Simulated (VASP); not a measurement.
# Rb3InBr6 (Fm-3m) in VASP: single point with PBEsol

Aim: the single point of Rb3InBr6 with PBEsol.

Program: VASP 6.6.1. These are calculated values, not measurements. Logs are shortened: lines on timing, memory, paths and dates and some standing lists are left out, and cuts for length are marked.

## Step 1: The cell of the first run

The structure is cubic, space group Fm-3m (No. 225). Conventional cell: a = 11.904 Å, b = 11.904 Å, c = 11.904 Å, α = 90.00°, β = 90.00°, γ = 90.00°. Within 5.5 Å of Rb (site symmetry -43m) lie 12 Br at 4.22 Å and 4 Rb at 5.15 Å and 4 In at 5.15 Å. Within 4.3 Å of Rb (site symmetry m-3m) lie 6 Br at 3.25 Å. Within 3.6 Å of In (site symmetry m-3m) lie 6 Br at 2.70 Å. Br (site symmetry 4mm) has 1 In at 2.70 Å and 1 Rb at 3.25 Å within 3.6 Å.

## Step 2: Single point, PBEsol

File INCAR:

```
PREC = Accurate ; ENCUT = 500
EDIFF = 1E-6 ; ISMEAR = 0
SIGMA = 0.01 ; LREAL = False
LASPH = True ; NELM = 120
ALGO = Normal ; ISIF = 2
LWAVE = False ; LCHARG = True
GGA = PS ; LELF = True
LVHAR = True ; NBANDS = 52
GGA_COMPAT = False
```

File KPOINTS:

```
Automatic mesh
0
Gamma
  4 4 4
```

File POSCAR:

```
Rb3InBr6
1.0
    0.0000000000      5.9518910000      5.9518910000
    5.9518910000      0.0000000000      5.9518910000
    5.9518910000      5.9518910000      0.0000000000
Rb In Br
3 1 6
Direct
    0.7500000000      0.7500000000      0.7500000000
    0.2500000000      0.2500000000      0.2500000000
    0.5000000000      0.5000000000      0.5000000000
    0.0000000000      0.0000000000      0.0000000000
    0.7728860000      0.2271140000      0.2271140000
    0.2271140000      0.2271140000      0.7728860000
    0.2271140000      0.7728860000      0.7728860000
    0.2271140000      0.7728860000      0.2271140000
    0.7728860000      0.2271140000      0.7728860000
    0.7728860000      0.7728860000      0.2271140000
```

Potentials or basis: VASP PAW PBE potentials, release 64 (Rb_sv, In_d, Br).

Run with:

```
$ cat potpaw_PBE.64/Rb_sv/POTCAR potpaw_PBE.64/In_d/POTCAR potpaw_PBE.64/Br/POTCAR > POTCAR
$ mpirun -np 1 vasp_std > vasp.out
```

OUTCAR:

```text
PREC = Accurate
   ENCUT = 500
   EDIFF = 1E-6
   ISMEAR = 0
   LREAL = False
   LASPH = True
   NELM = 120
   ISIF = 2
   GGA = PS

 ion  position               nearest neighbor table
   1  0.750  0.750  0.750-   7 4.22   9 4.22  10 4.22   5 4.22   8 4.22  10 4.22   5 4.22   6 4.22
                             9 4.22   6 4.22   7 4.22   8 4.22   3 5.15   3 5.15   3 5.15   3 5.15
   2  0.250  0.250  0.250-   5 4.22   9 4.22  10 4.22   7 4.22   8 4.22  10 4.22   6 4.22   7 4.22
                             9 4.22   5 4.22   6 4.22   8 4.22   3 5.15   3 5.15   3 5.15   3 5.15
   3  0.500  0.500  0.500-   5 3.25   6 3.25   7 3.25   8 3.25   9 3.25  10 3.25   2 5.15   2 5.15
                             1 5.15   2 5.15   2 5.15   1 5.15   1 5.15   1 5.15
   4  0.000  0.000  0.000-   5 2.70   6 2.70   7 2.70   8 2.70   9 2.70  10 2.70
   5  0.773  0.227  0.227-   4 2.70   3 3.25   2 4.22   1 4.22   1 4.22   2 4.22
   6  0.227  0.227  0.773-   4 2.70   3 3.25   2 4.22   1 4.22   1 4.22   2 4.22
   7  0.227  0.773  0.773-   4 2.70   3 3.25   1 4.22   1 4.22   2 4.22   2 4.22
   8  0.227  0.773  0.227-   4 2.70   3 3.25   2 4.22   1 4.22   1 4.22   2 4.22
   9  0.773  0.227  0.773-   4 2.70   3 3.25   1 4.22   1 4.22   2 4.22   2 4.22
  10  0.773  0.773  0.227-   4 2.70   3 3.25   1 4.22   1 4.22   2 4.22   2 4.22

  LATTYP: Found a face centered cubic cell.
 ALAT       =    11.9037820000

  Lattice vectors:

 A1 = (   0.0000000000,   5.9518910000,   5.9518910000)
 A2 = (   5.9518910000,   0.0000000000,   5.9518910000)
 A3 = (   5.9518910000,   5.9518910000,   0.0000000000)

Analysis of symmetry for initial positions (statically):
=====================================================================
 Subroutine PRICEL returns:
 Original cell was already a primitive cell.

 Routine SETGRP: Setting up the symmetry group for a
 face centered cubic supercell.

 Subroutine GETGRP returns: Found 48 space group operations
 (whereof 48 operations were pure point group operations)
 out of a pool of 48 trial point group operations.

The static configuration has the point symmetry O_h .

Analysis of symmetry for dynamics (positions and initial velocities):
=====================================================================
 Subroutine PRICEL returns:
 Original cell was already a primitive cell.

 Routine SETGRP: Setting up the symmetry group for a
 face centered cubic supercell.

 Subroutine GETGRP returns: Found 48 space group operations
 (whereof 48 operations were pure point group operations)
 out of a pool of 48 trial point group operations.

The dynamic configuration has the point symmetry O_h .

 Subroutine INISYM returns: Found 48 space group operations
 (whereof 48 operations are pure point group operations),
 and found     1 'primitive' translations

----------------------------------------------------------------------------------------

                                     Primitive cell

  volume of cell :     421.6916

  direct lattice vectors                    reciprocal lattice vectors
     0.000000000  5.951891000  5.951891000    -0.084006915  0.084006915  0.084006915
     5.951891000  0.000000000  5.951891000     0.084006915 -0.084006915  0.084006915
     5.951891000  5.951891000  0.000000000     0.084006915  0.084006915 -0.084006915

  length of vectors
     8.417244974  8.417244974  8.417244974     0.145504245  0.145504245  0.145504245

  position of ions in fractional coordinates (direct lattice)
     0.750000000  0.750000000  0.750000000
     0.250000000  0.250000000  0.250000000
     0.500000000  0.500000000  0.500000000
     0.000000000  0.000000000  0.000000000
     0.772886000  0.227114000  0.227114000
     0.227114000  0.227114000  0.772886000
     0.227114000  0.772886000  0.772886000
     0.227114000  0.772886000  0.227114000
     0.772886000  0.227114000  0.772886000
     0.772886000  0.772886000  0.227114000

  ion indices of the primitive-cell ions
   primitive index   ion index
                 1           1
                 2           2
                 3           3
                 4           4
                 5           5
                 6           6
                 7           7
                 8           8
                 9           9
                10          10

----------------------------------------------------------------------------------------

 KPOINTS: Automatic mesh

Automatic generation of k-mesh.
 Grid dimensions read from file:
 generate k-points for:    4    4    4

 Generating k-lattice:

  Cartesian coordinates                     Fractional coordinates (reciprocal lattice)
    -0.021001729  0.021001729  0.021001729     0.250000000  0.000000000  0.000000000
     0.021001729 -0.021001729  0.021001729     0.000000000  0.250000000  0.000000000
     0.021001729  0.021001729 -0.021001729     0.000000000  0.000000000  0.250000000

  Length of vectors
     0.036376061  0.036376061  0.036376061

  Shift w.r.t. Gamma in fractional coordinates (k-lattice)
     0.000000000  0.000000000  0.000000000

 Subroutine IBZKPT returns following result:
 ===========================================

 Found      8 irreducible k-points:

 Following reciprocal coordinates:
            Coordinates               Weight
  0.000000  0.000000  0.000000      1.000000
  0.250000  0.000000  0.000000      8.000000
  0.500000  0.000000  0.000000      4.000000
  0.250000  0.250000  0.000000      6.000000
  0.500000  0.250000  0.000000     24.000000
 -0.250000  0.250000  0.000000     12.000000
  0.500000  0.500000  0.000000      3.000000
 -0.250000  0.500000  0.250000      6.000000
   k-points           NKPTS =      8   k-points in BZ     NKDIM =      8   number of bands    NBANDS=     52
   number of dos      NEDOS =    301   number of ions     NIONS =     10
   total plane-waves  NPLWV = 262144
   dimension x,y,z NGX =    64 NGY =   64 NGZ =   64
   dimension x,y,z NGXF=   128 NGYF=  128 NGZF=  128
   ions per type =               3   1   6
   NGX,Y,Z   is equivalent  to a cutoff of  12.64, 12.64, 12.64 a.u.
   NGXF,Y,Z  is equivalent  to a cutoff of  25.28, 25.28, 25.28 a.u.
 SYSTEM =  unknown system
   PREC   = accura    normal or accurate (medium, high low for compatibility)
   ISTART =      0    job   : 0-new  1-cont  2-samecut
   ICHARG =      2    charge: 1-file 2-atom 10-const
   ISPIN  =      1    spin polarized calculation?
   LNONCOLLINEAR =      F non collinear calculations
   LSORBIT =      F    spin-orbit coupling
   LASPH  =      T    aspherical Exc in radial PAW
   ENCUT  =  500.0 eV  36.75 Ry    6.06 a.u.  15.35 15.35 15.35*2*pi/ulx,y,z
   NELM   =    120;   NELMIN=  2; NELMDL= -5     # of ELM steps
   EDIFF  = 0.1E-05   stopping-criterion for ELM
   LREAL  =      F    real-space projection
   EDIFFG = 0.1E-04   stopping-criterion for IOM
   NSW    =      0    number of steps for IOM
   IBRION =     -1    ionic relax: 0-MD 1-quasi-New 2-CG
   NFREE  =      0    steps in history (QN), initial steepest desc. (CG)
   ISIF   =      2    stress and relaxation
   ISYM   =      2    0-nonsym 1-usesym 2-fastsym
   POTIM  = 0.5000    time-step for ionic-motion
   TEBEG  =    0.0;   TEEND  =   0.0 temperature during run
   PSTRESS=    0.0 pullay stress
   NELECT =      82.0000    total number of electrons
   NUPDOWN=      -1.0000    fix difference up-down
   EMIN   =  10.00;   EMAX   =-10.00  energy-range for DOS
   EFERMI =   0.00;   METHOD = LEGACY
   ISMEAR =     0;   SIGMA  =   0.01  broadening in eV -4-tet -1-fermi 0-gaus
   EFERMI_NEDOS =   21; number of points for ismear=-14 and -15
   IALGO  =     38    algorithm
   IMIX   =      4    mixing-type and parameters
     AMIX     =   0.40;   BMIX     =  1.00
     AMIX_MAG =   1.60;   BMIX_MAG =  1.00
  volume/ion in A,a.u.               =      42.17       284.57
  Fermi-wavevector in a.u.,A,eV,Ry     =   0.948450  1.792311 12.239224  0.899558
  Thomas-Fermi vector in A             =   2.076640
   LORBIT       =      0    0 simple, 1 ext, 2 COOP (PROOUT), +10 PAW based schemes
   GGA     = PS    functional components
   LHFCALC =     F    Hartree Fock is set to
   AEXX    =    0.0000 exact exchange contribution
   IVDW    =     0    specifies the selected vdW correction
   LEPSILON=     F    determine dielectric tensor
   LRPA    =     F    only Hartree local field effects (RPA)
 non-spin polarized calculation
 Gauss-broadening in eV      SIGMA  =   0.01
  energy-cutoff  :      500.00
  volume of cell :      421.69
 maximum number of plane-waves:     10777
 NGX is ok and might be reduce to    64
   NGX = 31   NGY = 31   NGZ = 31

 number of electron      82.0000010 magnetization

 Free energy of the ion-electron system (eV)
  ---------------------------------------------------
  ext. energy  EPLUGINS =         0.00000000
  ---------------------------------------------------
  free energy    TOTEN  =       -30.50417426 eV

  energy without entropy =      -30.50417426  energy(sigma->0) =      -30.50417426

 E-fermi :  -1.2868     XC(G=0):  -7.1591

 val. band max:       -1.3435657205   @ k =   0.0000   0.0000   0.0000
 cond. band min:       1.0550298278   @ k =   0.0000   0.0000   0.0000
 fundamental gap:      2.3985955483
 Fermi energy:        -1.2867683857

 k-point     1 :       0.0000    0.0000    0.0000
  band No.  band energies     occupation
      1     -26.9380      2.00000
      2     -26.9377      2.00000
      3     -26.1159      2.00000
      4     -14.9814      2.00000
      5     -14.9814      2.00000
      6     -14.5293      2.00000
[... 44 lines left out ...]
     51       5.0151      0.00000
     52       5.0151      0.00000

 k-point     2 :       0.2500    0.0000    0.0000
  band No.  band energies     occupation
      1     -26.9380      2.00000
      2     -26.9378      2.00000
      3     -26.1159      2.00000
      4     -14.9854      2.00000
      5     -14.9854      2.00000
      6     -14.5299      2.00000
[... 44 lines left out ...]
     51       5.2784      0.00000
     52       5.3432      0.00000

 k-point     3 :       0.5000    0.0000    0.0000
  band No.  band energies     occupation
      1     -26.9379      2.00000
      2     -26.9379      2.00000
      3     -26.1159      2.00000
      4     -14.9892      2.00000
      5     -14.9892      2.00000
      6     -14.5305      2.00000
[... 44 lines left out ...]
     51       5.7039      0.00000
     52       5.8898      0.00000

 k-point     4 :       0.2500    0.2500    0.0000
  band No.  band energies     occupation
      1     -26.9380      2.00000
      2     -26.9378      2.00000
      3     -26.1159      2.00000
      4     -14.9885      2.00000
      5     -14.9812      2.00000
      6     -14.5236      2.00000
[... 44 lines left out ...]
     51       5.4012      0.00000
     52       5.4012      0.00000

 k-point     5 :       0.5000    0.2500    0.0000
  band No.  band energies     occupation
      1     -26.9379      2.00000
      2     -26.9378      2.00000
      3     -26.1159      2.00000
      4     -14.9889      2.00000
      5     -14.9852      2.00000
      6     -14.5175      2.00000
[... 44 lines left out ...]
     51       5.7218      0.00000
     52       5.9173      0.00000

 k-point     6 :      -0.2500    0.2500    0.0000
  band No.  band energies     occupation
      1     -26.9379      2.00000
      2     -26.9378      2.00000
      3     -26.1159      2.00000
      4     -14.9892      2.00000
      5     -14.9858      2.00000
      6     -14.5238      2.00000
[... 44 lines left out ...]
     51       5.4852      0.00000
     52       5.8107      0.00000

 k-point     7 :       0.5000    0.5000    0.0000
  band No.  band energies     occupation
      1     -26.9379      2.00000
      2     -26.9378      2.00000
      3     -26.1159      2.00000
      4     -14.9886      2.00000
      5     -14.9810      2.00000
      6     -14.5030      2.00000
[... 44 lines left out ...]
     51       5.9164      0.00000
     52       5.9271      0.00000

 k-point     8 :      -0.2500    0.5000    0.2500
  band No.  band energies     occupation
      1     -26.9379      2.00000
      2     -26.9379      2.00000
      3     -26.1159      2.00000
      4     -14.9867      2.00000
      5     -14.9865      2.00000
      6     -14.5101      2.00000
[... 44 lines left out ...]
     51       5.8656      0.00000
     52       5.8875      0.00000

------------------------ aborting loop because EDIFF is reached ----------------------------------------

  FORCE on cell =-STRESS in cart. coord.  units (eV):
  Direction    XX          YY          ZZ          XY          YZ          ZX
  --------------------------------------------------------------------------------------
  -------------------------------------------------------------------------------------
  Total       -2.6544280     -2.6544280     -2.6544280     -0.0000000     -0.0000000      0.0000000
  in kB      -10.0852492    -10.0852492    -10.0852492     -0.0000000     -0.0000000      0.0000000
  external PRESSURE =     -10.0852492 kB  Pullay stress =       0.0000000 kB

 VOLUME and BASIS-vectors are now :
 -----------------------------------------------------------------------------
  energy-cutoff  :      500.00
  volume of cell :      421.69
      direct lattice vectors                 reciprocal lattice vectors
     0.000000000  5.951891000  5.951891000    -0.084006915  0.084006915  0.084006915
     5.951891000  0.000000000  5.951891000     0.084006915 -0.084006915  0.084006915
     5.951891000  5.951891000  0.000000000     0.084006915  0.084006915 -0.084006915

 POSITION                                       TOTAL-FORCE (eV/Angst)
 -----------------------------------------------------------------------------------
      8.92784      8.92784      8.92784         0.000000      0.000000      0.000000
      2.97595      2.97595      2.97595        -0.000000     -0.000000      0.000000
      5.95189      5.95189      5.95189         0.000000     -0.000000      0.000000
      0.00000      0.00000      0.00000         0.000000      0.000000      0.000000
      2.70352      5.95189      5.95189        -0.144655      0.000000      0.000000
      5.95189      5.95189      2.70352         0.000000      0.000000     -0.144655
      9.20027      5.95189      5.95189         0.144655      0.000000      0.000000
      5.95189      2.70352      5.95189         0.000000     -0.144655      0.000000
      5.95189      9.20027      5.95189         0.000000      0.144655      0.000000
      5.95189      5.95189      9.20027         0.000000      0.000000      0.144655
 -----------------------------------------------------------------------------------
    total drift:                                0.000000      0.000000      0.000000

  FREE ENERGIE OF THE ION-ELECTRON SYSTEM (eV)
  ---------------------------------------------------
  free  energy   TOTEN  =       -30.5041742561 eV

  energy  without entropy=      -30.5041742561  energy(sigma->0) =      -30.50417426
```

It took 3.5 min on 1 thread of Intel Xeon Platinum 8375C at 2.90GHz (Ice Lake), shared host; peak memory 0.65 GiB.

Results:

| Item | Value |
| --- | --- |
| Free energy | -30.5042 eV |
| Pressure | -1.0 GPa |
| Largest force | 0.145 eV/Å |
| Band gap on the k mesh | 2.40 eV, direct |

Forces on the atoms (eV/Å):
```
Rb   0.000  0.000  0.000
Rb   0.000  0.000  0.000
Rb   0.000  0.000  0.000
In   0.000  0.000  0.000
Br  -0.145  0.000  0.000
Br   0.000  0.000 -0.145
Br   0.145  0.000  0.000
Br   0.000 -0.145  0.000
Br   0.000  0.145  0.000
Br   0.000  0.000  0.145
```

Caveat: the PAW data sets were made with another functional, which shifts forces and pressure a little; spin-orbit coupling is left out, which moves the levels of the heavy elements.
